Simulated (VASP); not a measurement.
**Gap of BiBrO, level by level**

Aim: the band gap of BiBrO at many levels of theory on one cell, with the cost of each. The levels: LDA, PBEsol, r2SCAN, TB-mBJ, AM05, LAK, HSE06, HSEsol, PBE0, PBEsol + SOC and TB-mBJ + SOC. LASPH is on for some levels and off for others; the table marks which. The start is a cell from a database of measured crystal structures.

Calculated with VASP 6.6.1; LDA; plane waves and PAW (Bi_d, Br, O), in the first sound run; inputs show where later runs differ.

The database entry behind the starting cell differs from later determinations by our own check (0.1 to 0.3 % short, probably kX units), so it need not match the best structure at ambient conditions.

## Step 1: The structure

It takes space group P4/nmm (No. 129, tetragonal). Conventional cell: a = 3.916 Å, b = 3.916 Å, c = 8.077 Å, α = 90.00°, β = 90.00°, γ = 90.00°. Nearest to Bi lie 4 O at 2.32 Å and 4 Br at 3.18 Å. Nearest to Br lie 4 Bi at 3.18 Å. O has 4 Bi at 2.32 Å nearest. Farther neighbours and most contacts between anions are not listed.

Structure file:

```xyz
6
Lattice="3.9160 0.0000 0.0000 0.0000 3.9160 0.0000 0.0000 0.0000 8.0770" Properties=species:S:1:pos:R:3 pbc="T T T"
Bi    0.0000    1.9580    1.2439
Bi    1.9580    0.0000    6.8331
Br    0.0000    1.9580    5.2743
Br    1.9580    0.0000    2.8027
O     0.0000    0.0000    0.0000
O     1.9580    1.9580    0.0000
```

## Step 2: Bands with LDA, k 4×4×2

The mesh alone shows little of the dispersion and can miss band extrema, so KPOINTS_OPT adds a path through the symmetry points after the self-consistent cycle. LDA, the lowest rung, knows the local density alone.

File INCAR:

```
SYSTEM = BiBrO
PREC = Accurate
ENCUT = 520
EDIFF = 1E-06
NELM = 100
ISMEAR = 0
SIGMA = 0.02
LREAL = .FALSE.
ALGO = Normal
GGA = CA
NBANDS = 44
LORBIT = 11
LWAVE = .FALSE.
LCHARG = .FALSE.
KPAR = 4
NCORE = 2
```

File POSCAR:

```
BiBrO
1.0
    3.9160000000      0.0000000000      0.0000000000
    0.0000000000      3.9160000000      0.0000000000
    0.0000000000      0.0000000000      8.0770000000
Bi Br O
2 2 2
Direct
    0.0000000000      0.5000000000      0.1540000000
    0.5000000000      0.0000000000      0.8460000000
    0.0000000000      0.5000000000      0.6530000000
    0.5000000000      0.0000000000      0.3470000000
    0.0000000000      0.0000000000      0.0000000000
    0.5000000000      0.5000000000      0.0000000000
```

File KPOINTS:

```
Automatic mesh
0
Gamma
4 4 2
0 0 0
```

File KPOINTS_OPT:

```
Line mode
16
Line-mode
Reciprocal
  0.00000000   0.00000000   0.00000000 GAMMA
  0.00000000   0.50000000   0.00000000 X

  0.00000000   0.50000000   0.00000000 X
  0.50000000   0.50000000   0.00000000 M

  0.50000000   0.50000000   0.00000000 M
  0.00000000   0.00000000   0.00000000 GAMMA

  0.00000000   0.00000000   0.00000000 GAMMA
  0.00000000   0.00000000   0.50000000 Z

  0.00000000   0.00000000   0.50000000 Z
  0.00000000   0.50000000   0.50000000 R

  0.00000000   0.50000000   0.50000000 R
  0.50000000   0.50000000   0.50000000 A

  0.50000000   0.50000000   0.50000000 A
  0.00000000   0.00000000   0.50000000 Z

  0.00000000   0.50000000   0.00000000 X
  0.00000000   0.50000000   0.50000000 R

  0.50000000   0.50000000   0.00000000 M
  0.50000000   0.50000000   0.50000000 A
```

PAW data sets: Bi_d, Br and O (PBE family, release 64).

Command:

```console
$ mpirun -np 8 vasp_std
```

Numbers of over 12 decimals in the logs are rounded to 6 here.

Output:

```text
[banner, memory and clock lines left out]
running    8 mpi-ranks, on    1 nodes
 distrk:  each k-point on    2 cores,    4 groups
 distr:  one band on    2 cores,    1 groups

 POSCAR found type information on POSCAR BiBrO
 POSCAR found :  3 types and       6 ions
|                                                                             |
|               ----> ADVICE to this user running VASP <----                  |
|                                                                             |
|     You enforced a specific xc type in the INCAR file but a different       |
|     [... a line on the potential file left out ...]
|     I HOPE YOU KNOW WHAT YOU ARE DOING!                                     |
|                                                                             |

 LDA part: xc-table for (Slater(with rela. corr.)+CA(PZ))
 , standard interpolation
 POSCAR, INCAR and KPOINTS ok, starting setup
 FFT: planning ... GRIDC
 FFT: planning ... GRID_SOFT
 FFT: planning ... GRID
 WAVECAR not read
 entering main loop
       N       E                     dE             d eps       ncg     rms          rms(c)
DAV:   1     0.619841933321E+03    0.61984E+03   -0.26324E+04  1056   0.141E+03
DAV:   2     0.561845823216E+02   -0.56366E+03   -0.53160E+03  1064   0.398E+02
DAV:   3    -0.314997531491E+02   -0.87684E+02   -0.84588E+02  1212   0.160E+02
DAV:   4    -0.359173825948E+02   -0.44176E+01   -0.43855E+01  1296   0.373E+01
DAV:   5    -0.360605046203E+02   -0.14312E+00   -0.14307E+00  1416   0.689E+00    0.118E+01
DAV:   6    -0.322984974559E+02    0.37620E+01   -0.10809E+01  1536   0.340E+01    0.529E+00
DAV:   7    -0.320919070549E+02    0.20659E+00   -0.28116E+00  1204   0.769E+00    0.297E+00
DAV:   8    -0.320613972169E+02    0.30510E-01   -0.50787E-01  1216   0.298E+00    0.105E+00
DAV:   9    -0.320496666497E+02    0.11731E-01   -0.26962E-02  1576   0.122E+00    0.393E-01
DAV:  10    -0.320489672419E+02    0.69941E-03   -0.10039E-02  1344   0.687E-01    0.924E-02
DAV:  11    -0.320489602497E+02    0.69921E-05   -0.62253E-04  1288   0.134E-01    0.334E-02
DAV:  12    -0.320489581907E+02    0.20591E-05   -0.91197E-05  1264   0.617E-02    0.933E-03
DAV:  13    -0.320489585023E+02   -0.31163E-06   -0.22786E-05  1288   0.234E-02    0.705E-03
DAV:  14    -0.320489578732E+02    0.62912E-06   -0.17257E-06   848   0.841E-03
   1 F= -.32048958E+02 E0= -.32048958E+02  d E =-.168284E-43
 Start KPOINTS_OPT (optional k-point list driver)
k-point batch [1-12\144]
       N       E                     dE             ncg
DAV:   1     0.279870512100E+04   -0.34678E+04     1056
DAV:   2    -0.390346287457E+04   -0.67022E+04     1080
DAV:   3    -0.497207352011E+04   -0.10686E+04     1256
DAV:   4    -0.502720640986E+04   -0.55133E+02     1280
DAV:   5    -0.502884514492E+04   -0.16387E+01     1348
DAV:   6    -0.502890279191E+04   -0.57647E-01     1428
DAV:   7    -0.502890453241E+04   -0.17405E-02     1428
DAV:   8    -0.502890454906E+04   -0.16650E-04     1396
DAV:   9    -0.502890454927E+04   -0.20822E-06      828
[...]
k-point batch [133-144\144]
       N       E                     dE             ncg
DAV:   1     0.240103457472E+04   -0.21545E+05     1056
DAV:   2    -0.418365520910E+04   -0.65847E+04     1088
DAV:   3    -0.513534192974E+04   -0.95169E+03     1276
DAV:   4    -0.517788879428E+04   -0.42547E+02     1240
DAV:   5    -0.517931816949E+04   -0.14294E+01     1560
DAV:   6    -0.517933873616E+04   -0.20567E-01     1360
DAV:   7    -0.517933931048E+04   -0.57432E-03     1568
DAV:   8    -0.517933931878E+04   -0.82952E-05     1320
DAV:   9    -0.517933931894E+04   -0.15929E-06      888
```

Wall time 68 s (8 MPI ranks of Intel Xeon Platinum 8259CL at 2.50GHz (Skylake/Cascade Lake), shared host); peak memory 1.5 GiB; 7.9 min of CPU time.

Lines that name or quote the potential files are left out of all logs, and their timing lines are given in words.

OUTCAR, selected parts (step 2):

```text
ion  position               nearest neighbor table
   1  0.000  0.500  0.154-   5 2.32   6 2.32   5 2.32   6 2.32   4 3.18   4 3.18   4 3.18   4 3.18
                             2 3.72   2 3.72   2 3.72   2 3.72
   2  0.500  0.000  0.846-   5 2.32   6 2.32   6 2.32   5 2.32   3 3.18   3 3.18   3 3.18   3 3.18
                             1 3.72   1 3.72   1 3.72   1 3.72
   3  0.000  0.500  0.653-   2 3.18   2 3.18   2 3.18   2 3.18
   4  0.500  0.000  0.347-   1 3.18   1 3.18   1 3.18   1 3.18
   5  0.000  0.000  0.000-   1 2.32   2 2.32   1 2.32   2 2.32
   6  0.500  0.500  0.000-   1 2.32   2 2.32   2 2.32   1 2.32

  LATTYP: Found a simple tetragonal cell.
 ALAT       =     3.9160000000
 C/A-ratio  =     2.0625638407

 Subroutine GETGRP returns: Found 16 space group operations
 (whereof  8 operations were pure point group operations)

The static configuration has the point symmetry D_2d.
 The point group associated with its full space group is D_4h.

 Found     12 irreducible k-points:

   k-points           NKPTS =     12   k-points in BZ     NKDIM =     12   number of bands    NBANDS=     44

   dimension x,y,z NGX =    30 NGY =   30 NGZ =   60
   dimension x,y,z NGXF=    60 NGYF=   60 NGZF=  120

   ENCUT  =  520.0 eV  38.22 Ry    6.18 a.u.   7.28  7.28 15.02*2*pi/ulx,y,z

   NELECT =      56.0000    total number of electrons

 k-points in reciprocal lattice and weights: Automatic mesh
   0.00000000  0.00000000  0.00000000       0.031
   0.25000000  0.00000000  0.00000000       0.125
   0.50000000  0.00000000  0.00000000       0.062
   0.25000000  0.25000000  0.00000000       0.125
   0.50000000  0.25000000  0.00000000       0.125
   0.50000000  0.50000000  0.00000000       0.031
   0.00000000  0.00000000  0.50000000       0.031
   0.25000000  0.00000000  0.50000000       0.125
   0.50000000  0.00000000  0.50000000       0.062
   0.25000000  0.25000000  0.50000000       0.125
   0.50000000  0.25000000  0.50000000       0.125
   0.50000000  0.50000000  0.50000000       0.031

 average (electrostatic) potential at core
       1-105.8475       2-105.8475       3 -59.8439       4 -59.8439       5 -69.9793
       6 -69.9793

 E-fermi :   4.0693

 k-point     1 :       0.0000    0.0000    0.0000
  band No.  band energies     occupation
    ...
     24       2.9226      2.00000
     25       2.9226      2.00000
     26       3.1917      2.00000
     27       3.1917      2.00000
     28       3.2606      2.00000
     29       6.2157      0.00000
     30       7.1241      0.00000
     31       8.8094      0.00000
     32       8.8094      0.00000
     33      10.4922      0.00000
    ...

 k-point     2 :       0.2500    0.0000    0.0000
  band No.  band energies     occupation
    ...
     24       3.1166      2.00000
     25       3.3485      2.00000
     26       3.4175      2.00000
     27       3.6402      2.00000
     28       3.8333      2.00000
     29       7.7708      0.00000
     30       8.0250      0.00000
     31       8.0978      0.00000
     32       8.5755      0.00000
     33       9.1567      0.00000
    ...

 k-point     3 :       0.5000    0.0000    0.0000
  band No.  band energies     occupation
    ...
     24       2.8933      2.00000
     25       3.4366      2.00000
     26       3.4366      2.00000
     27       3.8354      2.00000
     28       3.8354      2.00000
     29       8.2132      0.00000
     30       8.2132      0.00000
     31       8.7454      0.00000
     32       8.7454      0.00000
     33       9.2606      0.00000
    ...

  Total       -1.8139770     -1.8139770     -1.3969751      0.0000000      0.0000000      0.0000000
  in kB      -23.4642631    -23.4642631    -18.0702351      0.0000000      0.0000000      0.0000000
  external PRESSURE =     -21.6662538 kB  Pullay stress =       0.0000000 kB

  energy-cutoff  :      520.00
  volume of cell :      123.86
      direct lattice vectors                 reciprocal lattice vectors
     3.916000000  0.000000000  0.000000000     0.255362615  0.000000000  0.000000000
     0.000000000  3.916000000  0.000000000     0.000000000  0.255362615  0.000000000
     0.000000000  0.000000000  8.077000000     0.000000000  0.000000000  0.123808345

 POSITION                                       TOTAL-FORCE (eV/Angst)
 -----------------------------------------------------------------------------------
      0.00000      1.95800      1.24386        -0.000000     -0.000000      0.058252
      1.95800      0.00000      6.83314         0.000000     -0.000000     -0.058252
      0.00000      1.95800      5.27428         0.000000     -0.000000      0.174962
      1.95800      0.00000      2.80272        -0.000000     -0.000000     -0.174962
      0.00000      0.00000      0.00000         0.000000     -0.000000      0.000000
      1.95800      1.95800      0.00000         0.000000      0.000000      0.000000
 -----------------------------------------------------------------------------------
    total drift:                                0.000000      0.000000      0.000000

  FREE ENERGIE OF THE ION-ELECTRON SYSTEM (eV)
  ---------------------------------------------------
  free  energy   TOTEN  =       -32.0489578732 eV

  energy  without entropy=      -32.0489578732  energy(sigma->0) =      -32.04895787

 total charge
# of ion       s       p       d       tot
------------------------------------------
    1        1.641   0.869  10.020  12.531
    2        1.641   0.869  10.020  12.531
    3        1.608   3.199   0.012   4.819
    4        1.608   3.199   0.012   4.819
    5        1.564   3.390   0.000   4.955
    6        1.564   3.390   0.000   4.955
--------------------------------------------------
tot          9.628  14.916  20.064  44.608

[... 3 further parts left out ...]
```

Spin-orbit coupling is off here; with elements this heavy it splits and shifts levels by tenths of an eV or more. The PAW data sets were made with PBE, though LDA sets exist; this is a small mismatch. At this level the cell is under a tension of 2.2 GPa, so at these settings it is away from equilibrium.

Numbers from this step:

| Property | Result |
| --- | --- |
| SCF cycles | 14 |
| electrons | 56 |
| bands | 44 |
| irreducible k-points | 12 |
| symmetry operations | 16 |
| free energy (TOTEN) | -32.05 eV |
| Fermi energy | 4.069 eV |
| pressure | -2.167 GPa |
| metallic | no |
| least gap on mesh and path | 2.020 eV |
| least direct gap on mesh and path | 2.202 eV |
| valence top at k | 0, 0.4, 0.5 |
| conduction bottom at k | 0, 0, 0.4333 |
| least direct gap at k | 0, 0, 0.5 |

The electronic bands at the labelled points (eV, zero at the valence-band top; v1 is the highest filled band, c1 the lowest empty one):

| point | v4 | v3 | v2 | v1 | c1 | c2 | c3 | c4 |
| --- | --- | --- | --- | --- | --- | --- | --- | --- |
| Γ | -1.08 | -0.81 | -0.81 | -0.74 | 2.22 | 3.12 | 4.81 | 4.81 |
| 0.47 of the way | -0.67 | -0.61 | -0.36 | -0.20 | 3.66 | 3.92 | 4.10 | 4.60 |
| X | -0.56 | -0.56 | -0.16 | -0.16 | 4.21 | 4.21 | 4.75 | 4.75 |
| 0.47 of the way | -1.00 | -1.00 | -0.94 | -0.94 | 3.96 | 3.96 | 4.80 | 4.80 |
| M | -1.09 | -1.09 | -0.81 | -0.81 | 3.22 | 3.22 | 4.96 | 4.96 |
| 0.53 of the way | -0.88 | -0.50 | -0.33 | -0.27 | 3.32 | 4.32 | 4.56 | 4.91 |
| Γ | -1.08 | -0.81 | -0.81 | -0.74 | 2.22 | 3.12 | 4.81 | 4.81 |
| 0.47 of the way | -1.11 | -0.63 | -0.63 | -0.49 | 2.10 | 2.79 | 4.73 | 4.73 |
| Z | -1.00 | -0.49 | -0.49 | -0.18 | 2.02 | 2.31 | 4.63 | 4.63 |
| 0.47 of the way | -1.00 | -0.50 | -0.44 | -0.31 | 3.42 | 3.69 | 4.65 | 4.70 |
| R | -0.57 | -0.57 | -0.12 | -0.12 | 4.03 | 4.03 | 4.79 | 4.79 |
| 0.47 of the way | -1.06 | -1.06 | -0.47 | -0.47 | 3.51 | 3.51 | 5.22 | 5.22 |
| A | -1.17 | -1.17 | -1.09 | -1.09 | 3.92 | 3.92 | 5.19 | 5.19 |
| 0.47 of the way | -1.25 | -1.14 | -0.43 | -0.26 | 2.90 | 4.28 | 5.01 | 5.11 |
| Z | -1.00 | -0.49 | -0.49 | -0.18 | 2.02 | 2.31 | 4.63 | 4.63 |
| jump to X | -0.56 | -0.56 | -0.16 | -0.16 | 4.21 | 4.21 | 4.75 | 4.75 |
| 0.53 of the way | -0.57 | -0.57 | -0.14 | -0.14 | 4.11 | 4.11 | 4.77 | 4.77 |
| R | -0.57 | -0.57 | -0.12 | -0.12 | 4.03 | 4.03 | 4.79 | 4.79 |
| jump to M | -1.09 | -1.09 | -0.81 | -0.81 | 3.22 | 3.22 | 4.96 | 4.96 |
| 0.47 of the way | -1.09 | -1.09 | -0.97 | -0.97 | 3.50 | 3.50 | 5.07 | 5.07 |
| A | -1.17 | -1.17 | -1.09 | -1.09 | 3.92 | 3.92 | 5.19 | 5.19 |

Of the projections kept (Bi, Br, O), the largest for each band there; the rest of the weight can lie on other orbitals:

| point | v4 | v3 | v2 | v1 | c1 | c2 | c3 | c4 |
| --- | --- | --- | --- | --- | --- | --- | --- | --- |
| Γ | Br 0.90 | Br 0.83 | Br 0.83 | Br 0.79 | Bi 0.77 | Bi 0.65 | Bi 0.70 | Bi 0.70 |
| X | Br 0.98 | Br 0.98 | Br 0.50 | Br 0.50 | Bi 0.52 | Bi 0.52 | Bi 0.76 | Bi 0.76 |
| M | O 0.98 | O 0.98 | Br 0.83 | Br 0.83 | Bi 0.66 | Bi 0.66 | Bi 0.63 | Bi 0.63 |
| Γ | Br 0.90 | Br 0.83 | Br 0.83 | Br 0.79 | Bi 0.77 | Bi 0.65 | Bi 0.70 | Bi 0.70 |
| Z | O 0.70 | Br 0.90 | Br 0.90 | Br 0.87 | Bi 0.75 | Bi 0.85 | Bi 0.75 | Bi 0.75 |
| R | Br 0.98 | Br 0.98 | Br 0.58 | Br 0.58 | Bi 0.55 | Bi 0.55 | Bi 0.75 | Bi 0.75 |

Force by atom:

| atom | x (eV/Å) | y (eV/Å) | z (eV/Å) | size |
| --- | --- | --- | --- | --- |
| Bi1 | 0.000 | 0.000 | 0.058 | 0.058 |
| Bi2 | 0.000 | 0.000 | -0.058 | 0.058 |
| Br3 | 0.000 | 0.000 | 0.175 | 0.175 |
| Br4 | 0.000 | 0.000 | -0.175 | 0.175 |
| O5 | 0.000 | 0.000 | 0.000 | 0.000 |
| O6 | 0.000 | 0.000 | 0.000 | 0.000 |

The gap is 2.02 eV, indirect.

(Part 1 of 6 ends here.)

[Lines on the potential files, build, host, timing and source positions are cut from VASP's logs without a mark.]

[Logs are printed without paths, hosts, clocks, repeated set-up lines and the standing remarks that a program may print on its own settings, such as how far it seeks lower states.]

[Hosts, paths, dates, database ids (printed as entryN), source tags and the programs' standing remarks are cut or masked in the printed files.]

[A measured line is paired with the nearest computed mode of its activity, which favours agreement.]

[In band tables of VASP the shares of atoms and orbitals are scaled to a sum of 1 inside the atoms' spheres.]
